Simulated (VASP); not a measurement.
# LiAl16O24 (a cell with a defect) in VASP: a series of runs, part 4 of 4

VASP 6.6.1.

### Step 7. Single point, r2SCANh

POSCAR reads:

```
LiAl16O24
1.0
    2.4039417600      1.3879164200      4.3742070900
   -4.8078835200      2.7758328500      8.7484141900
    0.0000000000     -5.5516656900      8.7484141900
Al O Li
16 24 1
Direct
    0.6654945400      0.3312458900      0.3343613600
    0.8569751100      0.4336814300      0.4302879000
    0.1402156400      0.0668605100      0.0696440000
    0.3315227600      0.1690999100      0.1658988300
    0.6458240100      0.3253776700      0.8228196900
    0.8514999000      0.4312666200      0.9222831800
    0.1458654200      0.0694503000      0.5775399800
    0.3511144500      0.1752419800      0.6772603500
    0.6445946800      0.8253417800      0.3230072400
    0.8524115900      0.9235742300      0.4274475700
    0.1445414200      0.5770781500      0.0724517000
    0.3526767000      0.6751366800      0.1769383500
    0.6450843900      0.8244657300      0.8220299600
    0.8510674500      0.9262348900      0.9242330300
    0.1461855700      0.5744326200      0.5756414200
    0.3521057300      0.6761596000      0.6778857800
    0.4355527600      0.0300599900      0.3744445600
    0.9257267000      0.1331066800      0.2745247000
    0.0712550200      0.3674463200      0.2255015000
    0.7343289300      0.2114727200      0.0405323800
    0.2628064800      0.2889852700      0.4594051400
    0.5616177500      0.4704819200      0.1254848100
    0.4435457900      0.0221306700      0.8764952500
    0.9437105300      0.1294890600      0.7729986000
    0.0534467900      0.3711431600      0.7269662900
    0.7507834200      0.2177712700      0.5369177300
    0.2462528000      0.2827720300      0.9631341600
    0.5536617100      0.4784446900      0.6234496700
    0.4518079000      0.5272650300      0.3787432100
    0.9482755600      0.6295076600      0.2728334600
    0.0488501600      0.8710601300      0.2270688500
    0.7481122800      0.7144078700      0.0347832800
    0.2490431600      0.7861617000      0.4650916100
    0.5452219700      0.9732406100      0.1212259800
    0.4442504600      0.5227321300      0.8804201500
    0.9440434400      0.6294785300      0.7730054400
    0.0531776800      0.8711261500      0.7268892000
    0.7487630500      0.7170816200      0.5342695300
    0.2483683900      0.7834883100      0.9656527300
    0.5529244600      0.9778569400      0.6195087800
    0.4989532100      0.2507408600      0.2493505400
```

INCAR.step1 reads:

```
SYSTEM = LiAl16O24
PREC = Accurate ; ENCUT = 520
EDIFF = 1E-5 ; ISMEAR = -1
SIGMA = 0.01 ; LREAL = Auto
LASPH = .True. ; NELM = 60
ALGO = Normal ; ISIF = 2
LWAVE = .True. ; NBANDS = 124
GGA = PE ; NELECT = 194.0
```

INCAR.step2 reads:

```
SYSTEM = LiAl16O24
PREC = Accurate ; ENCUT = 520
EDIFF = 1E-6 ; ISMEAR = -1
SIGMA = 0.01 ; LREAL = Auto
LASPH = .True. ; NELM = 60
ALGO = Normal ; ISIF = 2
LWAVE = .False. ; LCHARG = .True.
METAGGA = R2SCAN ; LHFCALC = .True.
AEXX = 0.1 ; LMIXTAU = .True.
PRECFOCK = Fast ; LELF = .True.
LVHAR = .True. ; NBANDS = 124
ISTART = 1 ; NELECT = 194.0
```

KPOINTS reads:

```
regular mesh
0
Gamma
  1 1 1
  0 0 0
```

Potentials or basis: VASP PAW PBE potentials, release 64 (Al, O, Li_sv).

On the command line:

```
cat potpaw_PBE.64/Al/POTCAR potpaw_PBE.64/O/POTCAR potpaw_PBE.64/Li_sv/POTCAR > POTCAR
cp INCAR.step1 INCAR
mpirun -np 1 vasp_gam > vasp.out
cp INCAR.step2 INCAR
mpirun -np 1 vasp_gam > vasp.out
```

OUTCAR:

```text
SYSTEM = LiAl16O24
   PREC = Accurate
   ENCUT = 520
   EDIFF = 1E-6
   ISMEAR = -1
   LREAL = Auto
   LASPH = .True.
   NELM = 60
   ISIF = 2
   METAGGA = R2SCAN
   LHFCALC = .True.
   AEXX = 0.1
   PRECFOCK = Fast
   ISTART = 1
   NELECT = 194.0

 ion  position               nearest neighbor table
   1  0.665  0.331  0.334-  29 1.87  21 1.88  19 1.88  26 1.91  18 1.94  22 1.99  41 2.18   2 2.57
                             4 2.77   8 2.79  12 2.79   2 3.33
   2  0.857  0.434  0.430-  28 1.83  21 1.84  30 1.86  29 2.00  19 2.08  26 2.10   1 2.57  41 2.82
                            15 2.83  11 2.85   7 2.90   9 3.18   5 3.18   1 3.33
   3  0.140  0.067  0.070-  23 1.83  20 1.84  31 1.86  34 2.00  18 2.08  27 2.10   4 2.57  41 2.81
                            14 2.83  10 2.85   6 2.90  12 3.18   8 3.18   4 3.33
   4  0.332  0.169  0.166-  34 1.87  20 1.88  18 1.88  27 1.91  19 1.94  17 1.98  41 2.18   3 2.57
                             1 2.77   5 2.79   9 2.79   3 3.33
   5  0.646  0.325  0.823-  27 1.86  24 1.87  28 1.88  35 1.97  25 1.97  20 2.05   6 2.70   4 2.79
                            16 2.81   8 2.82   2 3.18   6 3.24  14 3.26
   6  0.851  0.431  0.922-  27 1.84  36 1.87  22 1.88  35 1.96  25 1.96  20 2.15   5 2.70  15 2.77
                            41 2.82  11 2.83   3 2.90  13 3.21   5 3.24
   7  0.146  0.069  0.578-  26 1.84  37 1.87  17 1.88  40 1.96  24 1.97  21 2.14   8 2.70  14 2.78
                            41 2.83  10 2.83   2 2.90  16 3.21   8 3.24
   8  0.351  0.175  0.677-  26 1.86  25 1.87  23 1.88  40 1.97  24 1.97  21 2.06   7 2.70   1 2.79
                            13 2.81   5 2.82   3 3.18   7 3.24  15 3.26
   9  0.645  0.825  0.323-  33 1.83  30 1.87  34 1.91  31 1.95  17 1.99  38 2.05  10 2.68   4 2.79
                            12 2.83  16 2.84   2 3.18  10 3.24  14 3.26
  10  0.852  0.924  0.427-  33 1.83  40 1.86  18 1.92  31 1.97  38 2.01  17 2.03   9 2.68  15 2.80
                            41 2.81   7 2.83   3 2.85  13 3.22   9 3.24
  11  0.145  0.577  0.072-  32 1.83  35 1.86  19 1.93  30 1.97  39 2.01  22 2.03  12 2.68  14 2.80
                            41 2.81   6 2.83   2 2.85  16 3.22  12 3.24
  12  0.353  0.675  0.177-  32 1.83  31 1.87  29 1.91  30 1.96  22 1.99  39 2.05  11 2.68   1 2.79
                             9 2.83  13 2.84   3 3.18  11 3.24  15 3.26
  13  0.645  0.824  0.822-  39 1.85  36 1.86  40 1.91  23 1.95  37 1.98  32 2.06  14 2.69   8 2.81
[... 29 lines left out ...]
  39  0.248  0.783  0.966-  13 1.85  14 1.85  11 2.01  12 2.05
  40  0.553  0.978  0.620-  10 1.86  13 1.91   7 1.96   8 1.97
  41  0.499  0.251  0.249-  19 1.91  18 1.92  20 1.94  21 1.95  22 1.99  17 2.00   1 2.18   4 2.18
[... 238 lines left out ...]
  NGX = 20; NGY = 40; NGZ = 40

 number of electron     194.0000010 magnetization

 Free energy of the ion-electron system (eV)
  ---------------------------------------------------
  ext. energy  EPLUGINS =         0.00000000
  ---------------------------------------------------
  free energy    TOTEN  =      -418.30791049 eV

  energy without entropy =     -418.30791049  energy(sigma->0) =     -418.30791049

 E-fermi :   5.3788     XC(G=0): -11.0403

 val. band max:        5.0059819796   @ k =   0.0000   0.0000   0.0000
 cond. band min:      12.6521938664   @ k =   0.0000   0.0000   0.0000
 fundamental gap:      7.6462118868
 Fermi energy:         5.3788054870

 k-point     1 :       0.0000    0.0000    0.0000
  band No.  band energies     occupation
      1     -40.0394      2.00000
      2     -15.5467      2.00000
      3     -14.5548      2.00000
      4     -14.5174      2.00000
      5     -14.4001      2.00000
      6     -14.3606      2.00000
[... 101 lines left out ...]
    108      16.4348      0.00000
    109      16.4885      0.00000
 [bands above 109 left out]

------------------------ aborting loop because EDIFF is reached ----------------------------------------

  FORCE on cell =-STRESS in cart. coord.  units (eV):
  Direction    XX          YY          ZZ          XY          YZ          ZX
  --------------------------------------------------------------------------------------
  -------------------------------------------------------------------------------------
  Total      -32.3649376    -25.4091844    -19.2703188     -5.4584615     -0.1760323     -0.9876368
  in kB     -148.0428774   -116.2260473    -88.1458040    -24.9679562     -0.8052023     -4.5176234
  external PRESSURE =    -117.4715762 kB  Pullay stress =       0.0000000 kB

 VOLUME and BASIS-vectors are now :
 -----------------------------------------------------------------------------
  energy-cutoff  :      520.00
  volume of cell :      350.27
      direct lattice vectors                 reciprocal lattice vectors
     2.403941760  1.387916420  4.374207090     0.207991728  0.120084080  0.076204287
    -4.807883520  2.775832850  8.748414190    -0.103995864  0.060042040  0.038102144
     0.000000000 -5.551665690  8.748414190    -0.000000000 -0.120084080  0.038102144

 POSITION                                       TOTAL-FORCE (eV/Angst)
 -----------------------------------------------------------------------------------
      0.00722     -0.01313      8.73402        -0.018641     -0.001634      0.060794
     -0.02497      0.00442     11.30695        -0.046737      0.004531     -0.016420
      0.01561     -0.00644      1.80753         0.045587     -0.004676      0.018304
     -0.01605      0.00850      4.38086         0.015801      0.014706     -0.062211
     -0.01185     -2.76848     12.86987        -0.009596      0.023127      0.025749
     -0.02652     -2.74127     15.56605        -0.004705      0.060943     -0.026142
[... 33 lines left out ...]
     -3.37222      0.04247     16.39302        -0.040476     -0.027191     -0.019168
     -0.00608      0.00421      6.55753        -0.006926     -0.020176     -0.020659
 -----------------------------------------------------------------------------------
    total drift:                               -0.015426     -0.010465     -0.027772

  FREE ENERGIE OF THE ION-ELECTRON SYSTEM (eV)
  ---------------------------------------------------
  free  energy   TOTEN  =      -418.3079104879 eV

  energy  without entropy=     -418.3079104879  energy(sigma->0) =     -418.30791049
```

OUTCAR.step1:

```text
SYSTEM = LiAl16O24
   PREC = Accurate
   ENCUT = 520
   EDIFF = 1E-5
   ISMEAR = -1
   LREAL = Auto
   LASPH = .True.
[... 451 lines left out ...]
     -0.02652     -2.74127     15.56605         0.001448      0.004815      0.001632
[... 33 lines left out ...]
     -3.37222      0.04247     16.39302        -0.002557     -0.000410     -0.001132
     -0.00608      0.00421      6.55753         0.006132     -0.018356      0.002448
 -----------------------------------------------------------------------------------
    total drift:                                0.000045     -0.010241     -0.000548

  FREE ENERGIE OF THE ION-ELECTRON SYSTEM (eV)
  ---------------------------------------------------
  free  energy   TOTEN  =      -307.8770206275 eV

  energy  without entropy=     -307.8770206275  energy(sigma->0) =     -307.87702063
```

OSZICAR.step1:

```text
N       E                     dE             d eps       ncg     rms          rms(c)
DAV:   1     0.200588742637E+04    0.20059E+04   -0.11519E+05   248   0.160E+03
DAV:   2    -0.132683652386E+03   -0.21386E+04   -0.20527E+04   364   0.386E+02
DAV:   3    -0.334790468975E+03   -0.20211E+03   -0.20052E+03   304   0.125E+02
DAV:   4    -0.339632058321E+03   -0.48416E+01   -0.48298E+01   336   0.195E+01
DAV:   5    -0.339805841643E+03   -0.17378E+00   -0.17368E+00   376   0.293E+00    0.348E+01
DAV:   6    -0.307755599721E+03    0.32050E+02   -0.13452E+02   272   0.318E+01    0.119E+01
DAV:   7    -0.307813467300E+03   -0.57868E-01   -0.31839E+00   304   0.510E+00    0.665E+00
DAV:   8    -0.307844973276E+03   -0.31506E-01   -0.33572E-01   288   0.244E+00    0.182E+00
DAV:   9    -0.307873426800E+03   -0.28454E-01   -0.95944E-02   296   0.115E+00    0.542E-01
DAV:  10    -0.307877119552E+03   -0.36928E-02   -0.14197E-02   312   0.411E-01    0.257E-01
DAV:  11    -0.307876790147E+03    0.32941E-03   -0.25670E-03   304   0.214E-01    0.156E-01
DAV:  12    -0.307877025302E+03   -0.23515E-03   -0.74305E-04   272   0.890E-02    0.334E-02
DAV:  13    -0.307877017319E+03    0.79833E-05   -0.12348E-04   296   0.489E-02    0.176E-02
DAV:  14    -0.307877020628E+03   -0.33089E-05   -0.25436E-05   216   0.185E-02
   1 F= -.30787702E+03 E0= -.30787702E+03  d E =-.164507E-15
```

Wall time 15 min (1 thread of Intel Xeon Platinum 8259CL at 2.50GHz (Skylake/Cascade Lake), shared host); peak memory 0.68 GiB.

What came out:

```yaml
Free_energy: -418.3079 eV
Largest_force: 0.123 eV/Å
```

Forces in eV/Å, atoms in the order of the input:
```
Al  -0.019 -0.002  0.061
Al  -0.047  0.005 -0.016
Al   0.046 -0.005  0.018
Al   0.016  0.015 -0.062
Al  -0.010  0.023  0.026
Al  -0.005  0.061 -0.026
Al   0.005 -0.066  0.020
Al   0.017 -0.024 -0.026
Al   0.000  0.004  0.024
Al   0.034 -0.013 -0.028
Al  -0.027  0.013  0.032
Al  -0.005 -0.004 -0.025
Al  -0.012  0.003  0.047
Al   0.007  0.007 -0.056
Al  -0.009 -0.007  0.053
Al   0.016 -0.005 -0.046
O    0.018  0.034  0.013
O    0.058  0.057  0.050
O   -0.060 -0.054 -0.048
O   -0.007  0.037 -0.016
O    0.006 -0.032  0.017
O   -0.018 -0.029 -0.011
O    0.005  0.001 -0.004
O    0.045  0.027 -0.002
O   -0.047 -0.026  0.002
O   -0.028  0.110 -0.044
O    0.029 -0.110  0.047
O   -0.005  0.000  0.003
O    0.089  0.007 -0.031
O    0.064 -0.018  0.004
O   -0.060  0.016 -0.005
O   -0.029  0.046  0.006
O    0.030 -0.046 -0.007
O   -0.085 -0.007  0.038
O    0.038  0.024  0.021
O    0.040 -0.001 -0.014
O   -0.047  0.003  0.019
O   -0.041  0.065  0.013
O    0.042 -0.062 -0.007
O   -0.040 -0.027 -0.019
Li  -0.007 -0.020 -0.021
```

Levels at points of the mesh, in eV from the Fermi level:
| k point | band 93 | band 94 | band 95 | band 96 | band 97 | band 98 | band 99 | band 100 | band 101 | band 102 |
| --- | --- | --- | --- | --- | --- | --- | --- | --- | --- | --- |
| (0.00, 0.00, 0.00) | -0.70 | -0.63 | -0.62 | -0.38 | -0.37 | 7.27 | 10.18 | 10.45 | 10.59 | 10.67 |

Caveat: the k points lie up to 1.22 Å⁻¹ apart; the cell carries a net charge on a neutralising background, which shifts energy and pressure; the cell is charged against a uniform background, so pressure and absolute levels hang on convention; the cutoff is under 1.25 times the usual one of these potentials, so pressure, stress and relaxed cells hold a basis-set (Pulay) error; the PAW data sets were made with another functional, which shifts forces and pressure a little.
